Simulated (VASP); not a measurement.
## SrS (rock salt): computed properties

Method: PBEsol GGA, VASP's PBE PAW potentials (set 64) (plane waves; VASP).

```yaml
space_group: Fm-3m (225)
cell: a = 5.977 Å, b = 5.977 Å, c = 5.977 Å, α = 90.00°, β = 90.00°, γ = 90.00°
volume_per_atom: 26.69 Å³/atom
band gap (over mesh and band path): 2.28 eV
smallest direct gap (over mesh and band path): 2.76 eV
band_edge_character: indirect, Γ to X
density: 3.72 g/cm³
optical Γ-point spectrum: 185 (×3) cm⁻¹
```

SrS is modelled in the cubic space group Fm-3m (No. 225), the rock salt structure, Pearson symbol cF8. Conventional cell: a = b = c = 5.9768 Å, α = β = γ = 90.00°. Sr on 4a has 6 S at 2.988 Å (octahedral). S on 4b is coordinated by 6 Sr at 2.988 Å (octahedral). (Neighbours: up to the widest gap in distance over summed covalent radii, below 1.35, at either atom; cation-cation and far metal-metal contacts left out.)
(The calculation used a cell of 2 atoms; values per cell refer to that cell.)

Measured: a 6.024 Å (computed value off by -0.8 %), as given by S. C. Rakesh Roshan et al., ACS Applied Energy Materials (2021), arXiv:2110.13857. The calculation is for a static lattice, while the measured a holds thermal and zero-point effects, which are part of the difference.

The compound is SrS in the rock salt structure. It was relaxed first. Symmetry was kept, so distortions that lower it aren't found.
